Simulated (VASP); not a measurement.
# TiPd3 (Pm-3m) in VASP: a series of runs

TiPd3 is run at these levels: PBEsol, BLYP+D3(BJ), r2SCAN; tasks: relaxation of cell and atoms.

Program: VASP 6.6.1. These are calculated values, not measurements. Logs are shortened: lines on timing, memory, paths and dates and some standing lists are left out, and cuts for length are marked.

## Step 1: The cell of the first run

It takes space group Pm-3m (No. 221, cubic). Conventional cell: a = 3.820 Å, b = 3.820 Å, c = 3.820 Å, α = 90.00°, β = 90.00°, γ = 90.00°. Ti (site symmetry m-3m) has 12 Pd at 2.70 Å within 3.6 Å. Within 3.6 Å of Pd (site symmetry 4/mmm) lie 4 Ti at 2.70 Å and 8 Pd at 2.70 Å.

## Step 2: Relaxation of cell and atoms, PBEsol

INCAR reads:

```
SYSTEM = TiPd3
ALGO = Normal ; EDIFF = 1E-6
EDIFFG = -0.01 ; ENCUT = 600
GGA = PS ; IBRION = 2
ISIF = 3 ; ISMEAR = -1
LASPH = .True. ; LCHARG = .False.
LREAL = .False. ; LWAVE = .False.
NELM = 80 ; NSW = 80
PREC = Accurate ; SIGMA = 0.1
```

KPOINTS reads:

```
k-points
0
Gamma
  6 6 6
  0 0 0
```

POSCAR reads:

```
TiPd3
1.0
    3.8200000000      0.0000000000      0.0000000000
    0.0000000000      3.8200000000      0.0000000000
    0.0000000000      0.0000000000      3.8200000000
Ti Pd
1 3
Direct
    0.0000000000      0.0000000000      0.0000000000
    0.0000000000      0.5000000000      0.5000000000
    0.5000000000      0.0000000000      0.5000000000
    0.5000000000      0.5000000000      0.0000000000
```

Potentials or basis: VASP PAW PBE potentials, release 64 (Ti_sv, Pd).

The run is started by

```
$ cat potpaw_PBE.64/Ti_sv/POTCAR potpaw_PBE.64/Pd/POTCAR > POTCAR
$ mpirun -np 1 vasp_std > vasp.out
```

OUTCAR:

```text
SYSTEM = TiPd3
   EDIFF = 1E-6
   EDIFFG = -0.01
   ENCUT = 600
   GGA = PS
   IBRION = 2
   ISIF = 3
   ISMEAR = -1
   LASPH = .True.
   LREAL = .False.
   NELM = 80
   NSW = 80
   PREC = Accurate

 ion  position               nearest neighbor table
   1  0.000  0.000  0.000-   2 2.70   3 2.70   4 2.70   2 2.70   3 2.70   2 2.70   4 2.70   2 2.70
                             3 2.70   4 2.70   3 2.70   4 2.70
   2  0.000  0.500  0.500-   1 2.70   3 2.70   4 2.70   1 2.70   4 2.70   1 2.70   3 2.70   1 2.70
                             3 2.70   4 2.70   4 2.70   3 2.70
   3  0.500  0.000  0.500-   1 2.70   2 2.70   4 2.70   1 2.70   4 2.70   2 2.70   4 2.70   4 2.70
                             1 2.70   2 2.70   1 2.70   2 2.70
   4  0.500  0.500  0.000-   1 2.70   2 2.70   3 2.70   2 2.70   3 2.70   1 2.70   3 2.70   3 2.70
                             1 2.70   2 2.70   2 2.70   1 2.70

  LATTYP: Found a simple cubic cell.
 ALAT       =     3.8200000000

  Lattice vectors:

 A1 = (   3.8200000000,   0.0000000000,   0.0000000000)
 A2 = (   0.0000000000,   3.8200000000,   0.0000000000)
 A3 = (   0.0000000000,   0.0000000000,   3.8200000000)

Analysis of symmetry for initial positions (statically):
=====================================================================
 Subroutine PRICEL returns:
 Original cell was already a primitive cell.

 Routine SETGRP: Setting up the symmetry group for a
 simple cubic supercell.

 Subroutine GETGRP returns: Found 48 space group operations
 (whereof 48 operations were pure point group operations)
 out of a pool of 48 trial point group operations.

The static configuration has the point symmetry O_h .

Analysis of symmetry for dynamics (positions and initial velocities):
=====================================================================
 Subroutine PRICEL returns:
 Original cell was already a primitive cell.

 Routine SETGRP: Setting up the symmetry group for a
 simple cubic supercell.

 Subroutine GETGRP returns: Found 48 space group operations
 (whereof 48 operations were pure point group operations)
 out of a pool of 48 trial point group operations.

The dynamic configuration has the point symmetry O_h .

 Subroutine INISYM returns: Found 48 space group operations
 (whereof 48 operations are pure point group operations),
 and found     1 'primitive' translations

----------------------------------------------------------------------------------------

                                     Primitive cell

  volume of cell :      55.7430

[... 93 lines left out ...]
   ISIF   =      3    stress and relaxation
   ISYM   =      2    0-nonsym 1-usesym 2-fastsym
   POTIM  = 0.5000    time-step for ionic-motion
   TEBEG  =    0.0;   TEEND  =   0.0 temperature during run
   PSTRESS=    0.0 pullay stress
   NELECT =      42.0000    total number of electrons
   NUPDOWN=      -1.0000    fix difference up-down
   EMIN   =  10.00;   EMAX   =-10.00  energy-range for DOS
   EFERMI =   0.00;   METHOD = LEGACY
   ISMEAR =    -1;   SIGMA  =   0.10  broadening in eV -4-tet -1-fermi 0-gaus
   EFERMI_NEDOS =   21; number of points for ismear=-14 and -15
   IALGO  =     38    algorithm
   IMIX   =      4    mixing-type and parameters
     AMIX     =   0.40;   BMIX     =  1.00
     AMIX_MAG =   1.60;   BMIX_MAG =  1.00
  volume/ion in A,a.u.               =      13.94        94.04
  Fermi-wavevector in a.u.,A,eV,Ry     =   1.489685  2.815097 30.193541  2.219163
  Thomas-Fermi vector in A             =   2.602563
   LORBIT       =      0    0 simple, 1 ext, 2 COOP (PROOUT), +10 PAW based schemes
   GGA     = PS    functional components
   LHFCALC =     F    Hartree Fock is set to
   AEXX    =    0.0000 exact exchange contribution
   IVDW    =     0    specifies the selected vdW correction
   LEPSILON=     F    determine dielectric tensor
   LRPA    =     F    only Hartree local field effects (RPA)
 conjugate gradient relaxation of ions
 non-spin polarized calculation
  energy-cutoff  :      600.00
  volume of cell :       55.74
 maximum number of plane-waves:      1881
 NGX is ok and might be reduce to    32
   NGX = 15   NGY = 15   NGZ = 15

--------------------------------------- Ionic step        1  -------------------------------------------

 number of electron      41.9999988 magnetization

 Free energy of the ion-electron system (eV)
  ---------------------------------------------------
  ext. energy  EPLUGINS =         0.00000000
  ---------------------------------------------------
  free energy    TOTEN  =       -28.90376670 eV

  energy without entropy =      -28.85226553  energy(sigma->0) =      -28.87801611

------------------------ aborting loop because EDIFF is reached ----------------------------------------

  FORCE on cell =-STRESS in cart. coord.  units (eV):
  Direction    XX          YY          ZZ          XY          YZ          ZX
  --------------------------------------------------------------------------------------
  -------------------------------------------------------------------------------------
  Total        2.8819511      2.8819511      2.8819511     -0.0000000      0.0000000     -0.0000000
  in kB       82.8337069     82.8337069     82.8337069     -0.0000000      0.0000000     -0.0000000
  external PRESSURE =      82.8337069 kB  Pullay stress =       0.0000000 kB
[... 25 lines left out ...]
--------------------------------------- Ionic step        2  -------------------------------------------

 number of electron      42.0000003 magnetization

 E-fermi :   9.8618     XC(G=0): -12.8898

 val. band max:        9.8348004507   @ k =   0.5000   0.0000   0.0000
 cond. band min:       9.8914791531   @ k =   0.1667   0.1667   0.0000
 fundamental gap:      0.0566787023
 Fermi energy:         9.8617586035

 k-point     1 :       0.0000    0.0000    0.0000
  band No.  band energies     occupation
      1     -48.0545      2.00000
      2     -24.3508      2.00000
      3     -24.3508      2.00000
      4     -24.3508      2.00000
      5       2.2522      2.00000
      6       4.1054      2.00000
[... 624 lines left out ...]
--------------------------------------- Ionic step        4  -------------------------------------------

 number of electron      42.0000010 magnetization

 Free energy of the ion-electron system (eV)
  ---------------------------------------------------
  ext. energy  EPLUGINS =         0.00000000
  ---------------------------------------------------
  free energy    TOTEN  =       -28.95544544 eV

  energy without entropy =      -28.90010624  energy(sigma->0) =      -28.92777584

 E-fermi :  10.9253     XC(G=0): -13.2810

 val. band max:       10.8734117211   @ k =   0.5000   0.0000   0.0000
 cond. band min:      10.9283887371   @ k =   0.1667   0.1667   0.0000
 fundamental gap:      0.0549770159
 Fermi energy:        10.9252751211

 k-point     1 :       0.0000    0.0000    0.0000
  band No.  band energies     occupation
      1     -46.9243      2.00000
      2     -23.2365      2.00000
      3     -23.2365      2.00000
      4     -23.2365      2.00000
      5       2.8578      2.00000
      6       4.6001      2.00000
[... 580 lines left out ...]
  FREE ENERGIE OF THE ION-ELECTRON SYSTEM (eV)
  ---------------------------------------------------
  free  energy   TOTEN  =       -28.9554454423 eV

  energy  without entropy=      -28.9001062441  energy(sigma->0) =      -28.92777584

 reached required accuracy - stopping structural energy minimisation
```

CONTCAR:

```text
TiPd3
   1.00000000000000
     3.8667719369825022    0.0000000000000000   -0.0000000000000000
    -0.0000000000000000    3.8667719369825022    0.0000000000000000
     0.0000000000000000    0.0000000000000000    3.8667719369825022
  Ti              Pd
     1     3
Direct
     0.0000000000000000    0.0000000000000000    0.0000000000000000
     0.0000000000000000    0.5000000000000000    0.5000000000000000
     0.5000000000000000    0.0000000000000000    0.5000000000000000
     0.5000000000000000    0.5000000000000000    0.0000000000000000

  0.00000000E+00  0.00000000E+00  0.00000000E+00
  0.00000000E+00  0.00000000E+00  0.00000000E+00
  0.00000000E+00  0.00000000E+00  0.00000000E+00
  0.00000000E+00  0.00000000E+00  0.00000000E+00
```

Wall time 66 s (1 thread of Intel Xeon Platinum 8488C (Sapphire Rapids), shared host); peak memory 0.2 GiB.

What came out:

- Free energy: -28.9554 eV
- Relaxed volume: 14.45 Å³/atom
- Relaxed cell: a = 3.867 Å, b = 3.867 Å, c = 3.867 Å, α = 90.00°, β = 90.00°, γ = 90.00°
- Space group after relaxing (to 0.05 Å): Pm-3m (No. 221)
- Energy gained by relaxing: 12.9 meV/atom
- Ionic steps: 4
- Pressure after relaxing: 0.0 GPa
- Band gap on the k mesh: zero (band 21 reaches 12.16 eV, above the bottom of band 22 at 10.87 eV)

The path:
```
step  energy change (eV)  largest force (eV/Å)  pressure (GPa)  volume (Å³)
   1              0.0000                0.0000            8.28        55.74
   2              0.1004                0.0000          -11.55        61.76
   3             -0.0517                0.0000           -0.12        57.86
   4             -0.0517                0.0000           -0.02        57.82
```

Final structure:
```xyz
4
Lattice="3.8668 0.0000 0.0000 0.0000 3.8668 0.0000 0.0000 0.0000 3.8668" Properties=species:S:1:pos:R:3 pbc="T T T"
Ti    0.0000    0.0000    0.0000
Pd    0.0000    1.9334    1.9334
Pd    1.9334    0.0000    1.9334
Pd    1.9334    1.9334    0.0000
```

Caveat: the PAW data sets were made with another functional, which shifts forces and pressure a little. Zero-point motion and thermal expansion aren't in these numbers.

## Step 3: Relaxation of cell and atoms, BLYP+D3(BJ)

INCAR reads:

```
PREC = Accurate
ENCUT = 600
EDIFF = 1E-7
ISMEAR = -1
SIGMA = 0.1
LREAL = F
LASPH = T
NELM = 60
ALGO = Normal
ISIF = 3
LWAVE = F
LCHARG = F
GGA = B5
ALDAX = 1.0
AGGAX = 1.0
AGGAC = 1.0
ALDAC = 0.0
IVDW = 12
VDW_S6 = 1.0
VDW_S8 = 2.6996
VDW_A1 = 0.4298
VDW_A2 = 4.2359
IBRION = 2
NSW = 80
EDIFFG = -0.01
```

KPOINTS reads:

```
Automatic mesh
0
Gamma
  6 6 6
```

POSCAR is that of step 2.

Potentials or basis: VASP PAW PBE potentials, release 64 (Ti_sv, Pd).

The run is started by

```
$ cat potpaw_PBE.64/Ti_sv/POTCAR potpaw_PBE.64/Pd/POTCAR > POTCAR
$ mpirun -np 1 vasp_std > vasp.out
```

Run time: 2.1 min. Hardware: 1 thread of Intel Xeon Platinum 8488C (Sapphire Rapids), shared host; peak memory 0.21 GiB.

Results (log left out):

```
Free energy                            : -28.4574 eV
Relaxed volume                         : 14.50 Å³/atom
Relaxed cell                           : a = 3.871 Å, b = 3.871 Å, c = 3.871 Å, α = 90.00°, β = 90.00°, γ = 90.00°
Space group after relaxing (to 0.05 Å) : Pm-3m (No. 221)
Energy gained by relaxing              : 15.0 meV/atom
Ionic steps                            : 4
Pressure after relaxing                : 0.0 GPa
Band gap on the k mesh                 : zero (band 21 reaches 12.74 eV, above the bottom of band 22 at 11.46 eV)
Dispersion energy per atom             : -1.594 eV
```

Step by step:
```
step  energy change (eV)  largest force (eV/Å)  pressure (GPa)  volume (Å³)
   1              0.0000                0.0000            8.87        55.74
   2              0.1074                0.0000          -11.86        62.20
   3             -0.0599                0.0000           -0.17        58.04
   4             -0.0599                0.0000           -0.04        58.00
```

Final structure:
```xyz
4
Lattice="3.8708 0.0000 0.0000 0.0000 3.8708 0.0000 0.0000 0.0000 3.8708" Properties=species:S:1:pos:R:3 pbc="T T T"
Ti    0.0000    0.0000    0.0000
Pd    0.0000    1.9354    1.9354
Pd    1.9354    0.0000    1.9354
Pd    1.9354    1.9354    0.0000
```

Levels at points of the mesh, in eV from the Fermi level:
```csv
k point,band 17,band 18,band 19,band 20,band 21,band 22,band 23,band 24,band 25
"(0.00, 0.00, 0.00)",-1.07,-0.56,-0.56,-0.56,1.19,1.19,1.78,1.78,1.78
"(0.50, 0.00, 0.00)",-2.56,-2.41,-2.40,-1.60,-0.56,-0.09,-0.09,0.61,0.67
"(0.50, 0.50, 0.00)",-2.85,-2.85,-2.38,-2.19,-1.95,0.25,0.25,0.53,1.58
"(0.50, 0.50, 0.50)",-0.95,-0.95,-0.95,0.35,0.35,0.35,0.46,0.98,0.98
```

Caveat: the PAW data sets were made with another functional, which shifts forces and pressure a little; pairwise dispersion overbinds metals, which lowers pressure and volume.

[end of part 1 of 2]
